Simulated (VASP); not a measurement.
# NiTe2 (Melonite) (P-3m1) in VASP: further runs

Runs on NiTe2 (Melonite). Level: PBEsol. Tasks: single point.

Everything below comes from runs of VASP 6.6.1. Logs are shortened: lines on timing, memory, paths and dates and some standing lists are left out, and cuts for length are marked.

## Step 1: The cell of the first run

The structure is trigonal, space group P-3m1 (No. 164). Conventional cell: a = 3.831 Å, b = 3.831 Å, c = 5.156 Å, α = 90.00°, β = 90.00°, γ = 120.00°. Within 3.4 Å of Ni (site symmetry -3m) lie 6 Te at 2.56 Å. Te (site symmetry 3m) has 3 Ni at 2.56 Å and 6 Te at 3.40 Å within 3.4 Å.

## Step 2: Single point, PBEsol, collinear spin, ferromagnetic start

INCAR

```
SYSTEM = NiTe2
ALGO = Normal
EDIFF = 1E-6
ENCUT = 520
GGA = PS
ISIF = 2
ISMEAR = 1
ISPIN = 2
LASPH = .True.
LCHARG = .False.
LMAXMIX = 4
LORBIT = 11
LREAL = .False.
LWAVE = .False.
MAGMOM = 1 0 0
NBANDS = 22
NELM = 150
PREC = Accurate
SIGMA = 0.3
```

KPOINTS

```
k-points
0
Gamma
  6 6 4
  0 0 0
```

POSCAR

```
NiTe2
1.0
    3.8311934256      0.0000000000      0.0000000000
   -1.9155967128      3.3179108334      0.0000000000
    0.0000000000      0.0000000000      5.1562881486
Ni Te
1 2
Direct
    0.0000000000      0.0000000000      0.0000000000
    0.3333333335      0.6666666665      0.2501010604
    0.6666666665      0.3333333335      0.7498989396
```

Potentials or basis: VASP PAW PBE potentials, release 64 (Ni, Te).

On the command line:

```
cat potpaw_PBE.64/Ni/POTCAR potpaw_PBE.64/Te/POTCAR > POTCAR
mpirun -np 1 vasp_std > vasp.out
```

OUTCAR:

```text
SYSTEM = NiTe2
   EDIFF = 1E-6
   ENCUT = 520
   GGA = PS
   ISIF = 2
   ISMEAR = 1
   ISPIN = 2
   LASPH = .True.
   LORBIT = 11
   LREAL = .False.
   NELM = 150
   PREC = Accurate

 ion  position               nearest neighbor table
   1  0.000  0.000  0.000-   3 2.56   2 2.56   3 2.56   2 2.56   2 2.56   3 2.56
   2  0.333  0.667  0.250-   1 2.56   1 2.56   1 2.56   3 3.40   3 3.40   3 3.40   3 3.40   3 3.40
                             3 3.40
   3  0.667  0.333  0.750-   1 2.56   1 2.56   1 2.56   2 3.40   2 3.40   2 3.40   2 3.40   2 3.40
                             2 3.40

  LATTYP: Found a hexagonal cell.
 ALAT       =     3.8311934256
 C/A-ratio  =     1.3458699616

  Lattice vectors:

 A1 = (   3.8311934256,   0.0000000000,   0.0000000000)
 A2 = (  -1.9155967128,   3.3179108334,   0.0000000000)
 A3 = (   0.0000000000,   0.0000000000,   5.1562881486)

Analysis of symmetry for initial positions (statically):
=====================================================================
 Subroutine PRICEL returns:
 Original cell was already a primitive cell.

 Routine SETGRP: Setting up the symmetry group for a
 hexagonal supercell.

 Subroutine GETGRP returns: Found 12 space group operations
 (whereof 12 operations were pure point group operations)
 out of a pool of 24 trial point group operations.

The static configuration has the point symmetry D_3d.

Analysis of symmetry for dynamics (positions and initial velocities):
=====================================================================
 Subroutine PRICEL returns:
 Original cell was already a primitive cell.

 Routine SETGRP: Setting up the symmetry group for a
 hexagonal supercell.

 Subroutine GETGRP returns: Found 12 space group operations
 (whereof 12 operations were pure point group operations)
 out of a pool of 24 trial point group operations.

The dynamic configuration has the point symmetry D_3d.

Analysis of structural, dynamic, and magnetic symmetry:
=====================================================================
 Subroutine PRICEL returns:
 Original cell was already a primitive cell.

 Routine SETGRP: Setting up the symmetry group for a
 hexagonal supercell.

 Subroutine GETGRP returns: Found 12 space group operations
 (whereof 12 operations were pure point group operations)
 out of a pool of 24 trial point group operations.

The overall configuration has the point symmetry D_3d.

 Subroutine INISYM returns: Found 12 space group operations
 (whereof 12 operations are pure point group operations),
 and found     1 'primitive' translations

----------------------------------------------------------------------------------------

                                     Primitive cell

  volume of cell :      65.5445

  direct lattice vectors                    reciprocal lattice vectors
     3.831193426  0.000000000  0.000000000     0.261015274  0.150697238  0.000000000
    -1.915596713  3.317910833  0.000000000     0.000000000  0.301394477  0.000000000
     0.000000000  0.000000000  5.156288149     0.000000000  0.000000000  0.193937959

  length of vectors
     3.831193426  3.831193426  5.156288149     0.301394477  0.301394477  0.193937959

  position of ions in fractional coordinates (direct lattice)
     0.000000000  0.000000000  0.000000000
     0.333333334  0.666666666  0.250101060
     0.666666666  0.333333334  0.749898940

  ion indices of the primitive-cell ions
   primitive index   ion index
                 1           1
                 2           2
                 3           3

----------------------------------------------------------------------------------------

 KPOINTS: k-points

Automatic generation of k-mesh.
 Grid dimensions read from file:
 generate k-points for:    6    6    4

 Generating k-lattice:

  Cartesian coordinates                     Fractional coordinates (reciprocal lattice)
     0.043502546  0.025116206  0.000000000     0.166666667  0.000000000  0.000000000
     0.000000000  0.050232413  0.000000000     0.000000000  0.166666667  0.000000000
     0.000000000  0.000000000  0.048484490     0.000000000  0.000000000  0.250000000

  Length of vectors
     0.050232413  0.050232413  0.048484490

  Shift w.r.t. Gamma in fractional coordinates (k-lattice)
     0.000000000  0.000000000  0.000000000

 Subroutine IBZKPT returns following result:
 ===========================================

 Found     24 irreducible k-points:

 Following reciprocal coordinates:
            Coordinates               Weight
  0.000000  0.000000  0.000000      1.000000
  0.166667  0.000000  0.000000      6.000000
  0.333333 -0.000000  0.000000      6.000000
  0.500000  0.000000  0.000000      3.000000
  0.166667  0.166667  0.000000      6.000000
  0.333333  0.166667  0.000000     12.000000
[... 16 lines left out ...]
  0.333333  0.166667  0.500000     12.000000
  0.333333  0.333333  0.500000      2.000000
   k-points           NKPTS =     24   k-points in BZ     NKDIM =     24   number of bands    NBANDS=     22
   number of dos      NEDOS =    301   number of ions     NIONS =      3
   total plane-waves  NPLWV =  31360
   dimension x,y,z NGX =    28 NGY =   28 NGZ =   40
   dimension x,y,z NGXF=    56 NGYF=   56 NGZF=   80
   ions per type =               1   2
   NGX,Y,Z   is equivalent  to a cutoff of  12.15, 12.15, 12.90 a.u.
   NGXF,Y,Z  is equivalent  to a cutoff of  24.30, 24.30, 25.79 a.u.
 SYSTEM =  NiTe2
   PREC   = accura    normal or accurate (medium, high low for compatibility)
   ISTART =      0    job   : 0-new  1-cont  2-samecut
   ICHARG =      2    charge: 1-file 2-atom 10-const
   ISPIN  =      2    spin polarized calculation?
   LNONCOLLINEAR =      F non collinear calculations
   LSORBIT =      F    spin-orbit coupling
   LASPH  =      T    aspherical Exc in radial PAW
   ENCUT  =  520.0 eV  38.22 Ry    6.18 a.u.   7.12  7.12  9.59*2*pi/ulx,y,z
   NELM   =    150;   NELMIN=  2; NELMDL= -5     # of ELM steps
   EDIFF  = 0.1E-05   stopping-criterion for ELM
   LREAL  =      F    real-space projection
[... 7 lines left out ...]
   TEBEG  =    0.0;   TEEND  =   0.0 temperature during run
   PSTRESS=    0.0 pullay stress
   NELECT =      22.0000    total number of electrons
   NUPDOWN=      -1.0000    fix difference up-down
   EMIN   =  10.00;   EMAX   =-10.00  energy-range for DOS
   EFERMI =   0.00;   METHOD = LEGACY
   ISMEAR =     1;   SIGMA  =   0.30  broadening in eV -4-tet -1-fermi 0-gaus
   EFERMI_NEDOS =   21; number of points for ismear=-14 and -15
   IALGO  =     38    algorithm
   IMIX   =      4    mixing-type and parameters
     AMIX     =   0.40;   BMIX     =  1.00
     AMIX_MAG =   1.60;   BMIX_MAG =  1.00
  volume/ion in A,a.u.               =      21.85       147.44
  Fermi-wavevector in a.u.,A,eV,Ry     =   1.137724  2.149987 17.611610  1.294417
  Thomas-Fermi vector in A             =   2.274429
   LORBIT       =     11    0 simple, 1 ext, 2 COOP (PROOUT), +10 PAW based schemes
   GGA     = PS    functional components
   LHFCALC =     F    Hartree Fock is set to
   AEXX    =    0.0000 exact exchange contribution
   IVDW    =     0    specifies the selected vdW correction
   LEPSILON=     F    determine dielectric tensor
   LRPA    =     F    only Hartree local field effects (RPA)
 spin polarized calculation
 Methfessel and Paxton  Order N= 1 SIGMA  =   0.30
  energy-cutoff  :      520.00
  volume of cell :       65.54
 maximum number of plane-waves:      1797
   NGX = 15   NGY = 15   NGZ = 19

 number of electron      22.0000007 magnetization      -0.0000405

 number of electron      22.0000007 magnetization       0.0000480

 Free energy of the ion-electron system (eV)
  ---------------------------------------------------
  ext. energy  EPLUGINS =         0.00000000
  ---------------------------------------------------
  free energy    TOTEN  =       -13.99469489 eV

  energy without entropy =      -13.99919376  energy(sigma->0) =      -13.99619451

 E-fermi :   8.5973     XC(G=0): -10.7639

 val. band max:        8.5849929423   @ k =  -0.1667   0.5000   0.2500
 cond. band min:       8.7155418257   @ k =   0.1667   0.0000   0.0000
 fundamental gap:      0.1305488834
 Fermi energy:         8.5973363766

 spin component 1

 k-point     1 :       0.0000    0.0000    0.0000
  band No.  band energies     occupation
      1      -5.5552      1.00000
      2      -1.8753      1.00000
      3       2.2251      1.00000
      4       4.7479      1.00000
      5       4.7479      1.00000
      6       6.2978      1.00000
[... 14 lines left out ...]
     21      18.5054      0.00000
     22      18.5055      0.00000
[... 551 lines left out ...]
 k-point    24 :       0.3333    0.3333    0.5000
  band No.  band energies     occupation
      1      -2.7013      1.00000
      2      -2.7013      1.00000
      3       2.8050      1.00000
      4       2.8050      1.00000
      5       3.2378      1.00000
      6       4.4622      1.00000
[... 14 lines left out ...]
     21      18.0701      0.00000
     22      19.1424      0.00000
 Fermi energy:         8.5973363766

 spin component 2

 k-point     1 :       0.0000    0.0000    0.0000
  band No.  band energies     occupation
      1      -5.5552      1.00000
      2      -1.8753      1.00000
      3       2.2252      1.00000
      4       4.7480      1.00000
      5       4.7480      1.00000
      6       6.2978      1.00000
[... 14 lines left out ...]
     21      18.5054      0.00000
     22      18.5057      0.00000
[... 552 lines left out ...]
  band No.  band energies     occupation
      1      -2.7013      1.00000
      2      -2.7013      1.00000
      3       2.8050      1.00000
      4       2.8050      1.00000
      5       3.2378      1.00000
      6       4.4622      1.00000
[... 14 lines left out ...]
     21      18.0701      0.00000
     22      19.1424      0.00000

------------------------ aborting loop because EDIFF is reached ----------------------------------------

  FORCE on cell =-STRESS in cart. coord.  units (eV):
  Direction    XX          YY          ZZ          XY          YZ          ZX
  --------------------------------------------------------------------------------------
  -------------------------------------------------------------------------------------
  Total       -0.0145983     -0.0145983      0.0109751      0.0000000      0.0000000      0.0000000
  in kB       -0.3568418     -0.3568418      0.2682760      0.0000000      0.0000000      0.0000000
  external PRESSURE =      -0.1484692 kB  Pullay stress =       0.0000000 kB

 VOLUME and BASIS-vectors are now :
 -----------------------------------------------------------------------------
  energy-cutoff  :      520.00
  volume of cell :       65.54
      direct lattice vectors                 reciprocal lattice vectors
     3.831193426  0.000000000  0.000000000     0.261015274  0.150697238  0.000000000
    -1.915596713  3.317910833  0.000000000     0.000000000  0.301394477  0.000000000
     0.000000000  0.000000000  5.156288149     0.000000000  0.000000000  0.193937959

 POSITION                                       TOTAL-FORCE (eV/Angst)
 -----------------------------------------------------------------------------------
      0.00000      0.00000      0.00000        -0.000000      0.000000     -0.000000
      0.00000      2.21194      1.28959         0.000000      0.000000      0.032006
      1.91560      1.10597      3.86670        -0.000000      0.000000     -0.032006
 -----------------------------------------------------------------------------------
    total drift:                               -0.000000     -0.000000      0.000000

  FREE ENERGIE OF THE ION-ELECTRON SYSTEM (eV)
  ---------------------------------------------------
  free  energy   TOTEN  =       -13.9946948873 eV

  energy  without entropy=      -13.9991937624  energy(sigma->0) =      -13.99619451

 total charge

# of ion       s       p       d       tot
------------------------------------------
    1        0.452   0.526   8.419   9.396
    2        1.402   1.864   0.069   3.336
    3        1.402   1.864   0.069   3.336
--------------------------------------------------
tot          3.256   4.255   8.557  16.068

 magnetization (x)

# of ion       s       p       d       tot
------------------------------------------
    1       -0.000  -0.000   0.000   0.000
    2       -0.000   0.000  -0.000  -0.000
    3       -0.000   0.000  -0.000  -0.000
--------------------------------------------------
tot         -0.000   0.000   0.000   0.000
```

It took 98 s on 1 thread of Intel Xeon Platinum 8375C at 2.90GHz (Ice Lake), shared host; peak memory 0.22 GiB.

What came out:

- Free energy: -13.9947 eV
- Pressure: 0.0 GPa
- Largest force: 0.032 eV/Å
- Band gap on the k mesh: zero (filled and empty bands overlap)
- Net moment: 0.00 μB per cell
- Valence electrons inside the program's atomic spheres: Ni 9.40; Te 3.34

Forces on the atoms (eV/Å):
```
Ni   0.000  0.000  0.000
Te   0.000  0.000  0.032
Te   0.000  0.000 -0.032
```

Caveat: the PAW data sets were made with another functional, which shifts forces and pressure a little; spin-orbit coupling is left out, which moves the levels of the heavy elements.

## Step 3: Single point, PBEsol, collinear spin, ferromagnetic start

This run uses another cell than the first one, of 22.79 Å³/atom, 1.043 times its volume.

INCAR

```
PREC = Accurate ; ENCUT = 520
EDIFF = 1E-6 ; ISMEAR = 1
SIGMA = 0.3 ; LREAL = False
LASPH = True ; NELM = 150
ALGO = Normal ; ISIF = 2
LWAVE = False ; LCHARG = False
ISPIN = 2 ; MAGMOM = 1 0 0
LORBIT = 11 ; LMAXMIX = 4
GGA = PS ; NBANDS = 22
```

KPOINTS

```
Automatic mesh
0
Gamma
  6 6 4
```

POSCAR

```
NiTe2
1.0
    3.8610000000      0.0000000000      0.0000000000
   -1.9305000000      3.3437240800      0.0000000000
    0.0000000000      0.0000000000      5.2970000000
Ni Te
1 2
Direct
    0.0000000000      0.0000000000      0.0000000000
    0.3333333333      0.6666666667      0.2500000000
    0.6666666667      0.3333333333      0.7500000000
```

Potentials or basis: VASP PAW PBE potentials, release 64 (Ni, Te).

On the command line:

```
cat potpaw_PBE.64/Ni/POTCAR potpaw_PBE.64/Te/POTCAR > POTCAR
mpirun -np 1 vasp_std > vasp.out
```

OUTCAR:

```text
PREC = Accurate
   ENCUT = 520
   EDIFF = 1E-6
   ISMEAR = 1
   LREAL = False
   LASPH = True
   NELM = 150
   ISIF = 2
   ISPIN = 2
   LORBIT = 11
   GGA = PS

 ion  position               nearest neighbor table
   1  0.000  0.000  0.000-   2 2.59   3 2.59   3 2.59   2 2.59   3 2.59   2 2.59
   2  0.333  0.667  0.250-   1 2.59   1 2.59   1 2.59   3 3.46   3 3.46   3 3.46   3 3.46   3 3.46
                             3 3.46
   3  0.667  0.333  0.750-   1 2.59   1 2.59   1 2.59   2 3.46   2 3.46   2 3.46   2 3.46   2 3.46
                             2 3.46

  LATTYP: Found a hexagonal cell.
 ALAT       =     3.8610000000
[... 1424 lines left out ...]
  energy-cutoff  :      520.00
  volume of cell :       68.38
      direct lattice vectors                 reciprocal lattice vectors
     3.861000000  0.000000000  0.000000000     0.259000259  0.149533869  0.000000000
    -1.930500000  3.343724080  0.000000000     0.000000000  0.299067739  0.000000000
     0.000000000  0.000000000  5.297000000     0.000000000  0.000000000  0.188786105

 POSITION                                       TOTAL-FORCE (eV/Angst)
 -----------------------------------------------------------------------------------
      0.00000      0.00000      0.00000        -0.000000      0.000000      0.000000
     -0.00000      2.22915      1.32425         0.000000     -0.000000     -0.273164
      1.93050      1.11457      3.97275        -0.000000      0.000000      0.273164
 -----------------------------------------------------------------------------------
    total drift:                                0.000000      0.000000     -0.000000

  FREE ENERGIE OF THE ION-ELECTRON SYSTEM (eV)
  ---------------------------------------------------
  free  energy   TOTEN  =       -13.9622774269 eV

  energy  without entropy=      -13.9648637642  energy(sigma->0) =      -13.96313954

 total charge

# of ion       s       p       d       tot
------------------------------------------
    1        0.436   0.490   8.395   9.321
    2        1.402   1.850   0.061   3.313
    3        1.402   1.850   0.061   3.313
--------------------------------------------------
tot          3.240   4.189   8.518  15.947

 magnetization (x)

# of ion       s       p       d       tot
------------------------------------------
    1       -0.000  -0.000   0.000  -0.000
    2       -0.000   0.000  -0.000   0.000
    3       -0.000   0.000  -0.000   0.000
--------------------------------------------------
tot         -0.000   0.000   0.000   0.000
```

stdout:

```text
POSCAR found type information on POSCAR NiTe
 POSCAR found :  2 types and       3 ions
 scaLAPACK will be used
 -----------------------------------------------------------------------------
|                                                                             |
|                                                                             |
|     You enforced a specific xc type in the INCAR file but a different       |
|     I HOPE YOU KNOW WHAT YOU ARE DOING!                                     |
|                                                                             |
 -----------------------------------------------------------------------------

 LDA part: xc-table for (Slater+PW92), standard interpolation
 POSCAR, INCAR and KPOINTS ok, starting setup
 FFT: planning ... GRIDC
 FFT: planning ... GRID_SOFT
 FFT: planning ... GRID
 WAVECAR not read
 entering main loop
```

Run time: 1.9 min. Hardware: 1 thread of Intel Xeon Platinum 8375C at 2.90GHz (Ice Lake), shared host; peak memory 0.24 GiB.

What came out:

* Free energy: -13.9623 eV
* Pressure: -3.4 GPa
* Largest force: 0.273 eV/Å
* Band gap on the k mesh: zero (filled and empty bands overlap)
* Net moment: 0.00 μB per cell
* Valence electrons inside the program's atomic spheres: Ni 9.32; Te 3.31

Forces on the atoms (eV/Å):
```
Ni   0.000  0.000  0.000
Te   0.000  0.000 -0.273
Te   0.000  0.000  0.273
```

Levels at points of the mesh, in eV from the Fermi level:
Spin up:
| k point | band 9 | band 10 | band 11 | band 12 | band 13 | band 14 |
| --- | --- | --- | --- | --- | --- | --- |
| (0.00, 0.00, 0.00) | 0.26 | 0.26 | 0.89 | 0.89 | 2.26 | 3.49 |
| (0.50, 0.00, 0.00) | -1.98 | -1.95 | -1.80 | -0.09 | 1.95 | 3.21 |
| (0.00, 0.00, 0.50) | -0.80 | -0.28 | -0.28 | 1.61 | 1.61 | 4.54 |
| (0.50, 0.00, 0.50) | -1.99 | -1.91 | -0.47 | 0.36 | 1.05 | 4.28 |
Spin down:
```tsv
k point	band 8	band 9	band 10	band 11	band 12	band 13	band 14	band 15
(0.00, 0.00, 0.00)	-1.69	0.26	0.26	0.89	0.89	2.26	3.49	5.36
(0.50, 0.00, 0.00)	-2.91	-1.98	-1.95	-1.80	-0.09	1.95	3.21	5.69
(0.00, 0.00, 0.50)	-1.85	-0.80	-0.28	-0.28	1.61	1.61	4.54	5.33
(0.50, 0.00, 0.50)	-2.04	-1.99	-1.91	-0.47	0.36	1.05	4.28	4.79
```

Caveat: the PAW data sets were made with another functional, which shifts forces and pressure a little; spin-orbit coupling is left out, which moves the levels of the heavy elements.
